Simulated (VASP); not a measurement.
# MgTlF3 (Amm2) in VASP: single point with LDA

Aim: the single point of MgTlF3 with LDA.

Everything below comes from runs of VASP 6.6.1. Logs are shortened: lines on timing, memory, paths and dates and some standing lists are left out, and cuts for length are marked.

## Step 1: The cell of the first run

The structure is orthorhombic, space group Amm2 (No. 38). Conventional cell: a = 4.077 Å, b = 5.767 Å, c = 5.763 Å, α = 90.00°, β = 90.00°, γ = 90.00°. Within 2.7 Å of Mg (site symmetry mm2) lie 6 F at 2.03 to 2.04 Å. Within 3.8 Å of Tl (site symmetry mm2) lie 12 F at 2.88 Å and 8 Mg at 3.52 to 3.54 Å. F (site symmetry mm2) has 2 Mg at 2.04 Å within 2.7 Å. F (site symmetry m) has 2 Mg at 2.03 to 2.04 Å within 2.7 Å.

## Step 2: Single point, LDA

Contents of INCAR:

```
SYSTEM = MgTlF3
PREC = Accurate
ENCUT = 520
EDIFF = 1E-6
ISMEAR = 0
SIGMA = 0.01
LREAL = .False.
LASPH = .True.
NELM = 100
ALGO = Normal
ISIF = 2
LWAVE = .False.
LCHARG = .False.
NBANDS = 26
LUSENCCL = .False.
```

Contents of KPOINTS:

```
Automatic mesh
0
Gamma
  2 2 2
  0 0 0
```

Contents of POSCAR:

```
MgTlF3
1.0
    4.0770448788      0.0000000000      0.0000000000
    0.0000000000      2.8833051627      2.8815432066
    0.0000000000     -2.8833051627      2.8815432066
Mg Tl F
1 1 3
Direct
    0.0000000000      0.4992220600      0.4992220600
    0.5000000000      0.9977499800      0.9977499800
    0.5000000000      0.4974076800      0.4974076800
    0.0000000000      0.9982649700      0.4973646300
    0.0000000000      0.4973646300      0.9982649700
```

Potentials or basis: VASP PAW LDA potentials, release 64 (Mg, Tl_d, F).

Run with:

```bash
$ cat potpaw_LDA.64/Mg/POTCAR potpaw_LDA.64/Tl_d/POTCAR potpaw_LDA.64/F/POTCAR > POTCAR
$ mpirun -np 1 vasp_std > vasp.out
```

OUTCAR:

```text
SYSTEM = MgTlF3
   PREC = Accurate
   ENCUT = 520
   EDIFF = 1E-6
   ISMEAR = 0
   LREAL = .False.
   LASPH = .True.
   NELM = 100
   ISIF = 2

 ion  position               nearest neighbor table
   1  0.000  0.499  0.499-   4 2.03   5 2.03   3 2.04   3 2.04   4 2.04   5 2.04   2 3.52   2 3.52
                             2 3.53   2 3.53   2 3.53   2 3.53   2 3.54   2 3.54
   2  0.500  0.998  0.998-   3 2.88   4 2.88   5 2.88   4 2.88   5 2.88   3 2.88   3 2.88   3 2.88
                             5 2.88   4 2.88   4 2.88   5 2.88   1 3.52   1 3.52   1 3.53   1 3.53
   3  0.500  0.497  0.497-   1 2.04   1 2.04   2 2.88   2 2.88   2 2.88   2 2.88
   4  0.000  0.998  0.497-   1 2.03   1 2.04   2 2.88   2 2.88   2 2.88   2 2.88
   5  0.000  0.497  0.998-   1 2.03   1 2.04   2 2.88   2 2.88   2 2.88   2 2.88

  LATTYP: Found a base centered orthorhombic cell.
 ALAT       =     5.7630864132
 B/A-ratio  =     1.0006114627
 C/A-ratio  =     0.7074412193

  Lattice vectors:

 A1 = (   0.0000000000,   2.8833051627,   2.8815432066)
 A2 = (   0.0000000000,  -2.8833051627,   2.8815432066)
 A3 = (   4.0770448788,   0.0000000000,   0.0000000000)

Analysis of symmetry for initial positions (statically):
=====================================================================
 Subroutine PRICEL returns:
 Original cell was already a primitive cell.

 Routine SETGRP: Setting up the symmetry group for a
 base centered orthorhombic supercell.

 Subroutine GETGRP returns: Found  4 space group operations
 (whereof  4 operations were pure point group operations)
 out of a pool of  8 trial point group operations.

The static configuration has the point symmetry C_2v.

Analysis of symmetry for dynamics (positions and initial velocities):
=====================================================================
 Subroutine PRICEL returns:
 Original cell was already a primitive cell.

 Routine SETGRP: Setting up the symmetry group for a
 base centered orthorhombic supercell.

 Subroutine GETGRP returns: Found  4 space group operations
 (whereof  4 operations were pure point group operations)
 out of a pool of  8 trial point group operations.

The dynamic configuration has the point symmetry C_2v.

 Subroutine INISYM returns: Found  4 space group operations
 (whereof  4 operations are pure point group operations),
 and found     1 'primitive' translations

[... 81 lines left out ...]
   EDIFF  = 0.1E-05   stopping-criterion for ELM
   LREAL  =      F    real-space projection
   EDIFFG = 0.1E-04   stopping-criterion for IOM
   NSW    =      0    number of steps for IOM
   IBRION =     -1    ionic relax: 0-MD 1-quasi-New 2-CG
   NFREE  =      0    steps in history (QN), initial steepest desc. (CG)
   ISIF   =      2    stress and relaxation
   ISYM   =      2    0-nonsym 1-usesym 2-fastsym
   POTIM  = 0.5000    time-step for ionic-motion
   TEBEG  =    0.0;   TEEND  =   0.0 temperature during run
   PSTRESS=    0.0 pullay stress
   NELECT =      36.0000    total number of electrons
   NUPDOWN=      -1.0000    fix difference up-down
   EMIN   =  10.00;   EMAX   =-10.00  energy-range for DOS
   EFERMI =   0.00;   METHOD = LEGACY
   ISMEAR =     0;   SIGMA  =   0.01  broadening in eV -4-tet -1-fermi 0-gaus
   EFERMI_NEDOS =   21; number of points for ismear=-14 and -15
   IALGO  =     38    algorithm
   IMIX   =      4    mixing-type and parameters
     AMIX     =   0.40;   BMIX     =  1.00
     AMIX_MAG =   1.60;   BMIX_MAG =  1.00
  volume/ion in A,a.u.               =      13.55        91.44
  Fermi-wavevector in a.u.,A,eV,Ry     =   1.326005  2.505787 23.922988  1.758290
  Thomas-Fermi vector in A             =   2.455424
   LORBIT       =      0    0 simple, 1 ext, 2 COOP (PROOUT), +10 PAW based schemes
   GGA     = CA    functional components
   LHFCALC =     F    Hartree Fock is set to
   AEXX    =    0.0000 exact exchange contribution
   IVDW    =     0    specifies the selected vdW correction
   LEPSILON=     F    determine dielectric tensor
   LRPA    =     F    only Hartree local field effects (RPA)
 non-spin polarized calculation
 Gauss-broadening in eV      SIGMA  =   0.01
  energy-cutoff  :      520.00
  volume of cell :       67.75
 maximum number of plane-waves:      1856
   NGX = 15   NGY = 15   NGZ = 15

 number of electron      35.9999975 magnetization

 Free energy of the ion-electron system (eV)
  ---------------------------------------------------
  ext. energy  EPLUGINS =         0.00000000
  ---------------------------------------------------
  free energy    TOTEN  =       -26.07713260 eV

  energy without entropy =      -26.07713260  energy(sigma->0) =      -26.07713260

 E-fermi :   1.9379     XC(G=0): -10.7837

 val. band max:        1.7900383700   @ k =   0.5000   0.5000   0.0000
 cond. band min:       5.7577946102   @ k =   0.0000   0.5000   0.0000
 fundamental gap:      3.9677562402
 Fermi energy:         1.9378850687

 k-point     1 :       0.0000    0.0000    0.0000
  band No.  band energies     occupation
      1     -19.7178      2.00000
      2     -19.0323      2.00000
      3     -19.0318      2.00000
      4      -6.6725      2.00000
      5      -6.6724      2.00000
      6      -6.5796      2.00000
[... 163 lines left out ...]
     25      13.6791      0.00000
     26      21.6955      0.00000

------------------------ aborting loop because EDIFF is reached ----------------------------------------

  FORCE on cell =-STRESS in cart. coord.  units (eV):
  Direction    XX          YY          ZZ          XY          YZ          ZX
  --------------------------------------------------------------------------------------
  -------------------------------------------------------------------------------------
  Total       -1.9248389     -1.9313728     -1.9074841      0.0000000      0.0000000      0.0000000
  in kB      -45.5212033    -45.6757252    -45.1107725      0.0000000      0.0000000      0.0000000
  external PRESSURE =     -45.4359004 kB  Pullay stress =       0.0000000 kB

 VOLUME and BASIS-vectors are now :
 -----------------------------------------------------------------------------
  energy-cutoff  :      520.00
  volume of cell :       67.75
      direct lattice vectors                 reciprocal lattice vectors
     4.077044879  0.000000000  0.000000000     0.245275691  0.000000000 -0.000000000
     0.000000000  2.883305163  2.881543207    -0.000000000  0.173412099  0.173518134
     0.000000000 -2.883305163  2.881543207     0.000000000 -0.173412099  0.173518134

 POSITION                                       TOTAL-FORCE (eV/Angst)
 -----------------------------------------------------------------------------------
      0.00000      0.00000      2.87706         0.000000      0.000000     -0.045968
      2.03852      0.00000      5.75012         0.000000      0.000000      0.012335
      2.03852      0.00000      2.86660         0.000000      0.000000      0.014102
      0.00000      1.44425      4.30972         0.000000     -0.004789      0.009765
      0.00000     -1.44425      4.30972         0.000000      0.004789      0.009765
 -----------------------------------------------------------------------------------
    total drift:                                0.000000      0.000001     -0.001509

  FREE ENERGIE OF THE ION-ELECTRON SYSTEM (eV)
  ---------------------------------------------------
  free  energy   TOTEN  =       -26.0771326007 eV

  energy  without entropy=      -26.0771326007  energy(sigma->0) =      -26.07713260
```

Wall time 17 s (1 × NVIDIA H100 80GB with 1 thread of AMD EPYC 7R13 (Zen 3), shared host); peak memory 1.2 GiB.

Results:

```
Free energy            : -26.0771 eV
Pressure               : -4.5 GPa
Largest force          : 0.046 eV/Å
Band gap on the k mesh : 3.97 eV (least direct gap 3.99 eV)
```

Forces in eV/Å, atoms in the order of the input:
```
Mg   0.000  0.000 -0.046
Tl   0.000  0.000  0.012
F    0.000  0.000  0.014
F    0.000 -0.005  0.010
F    0.000  0.005  0.010
```

Caveat: the k points lie up to 0.77 Å⁻¹ apart; spin-orbit coupling is left out, which moves the levels of the heavy elements.
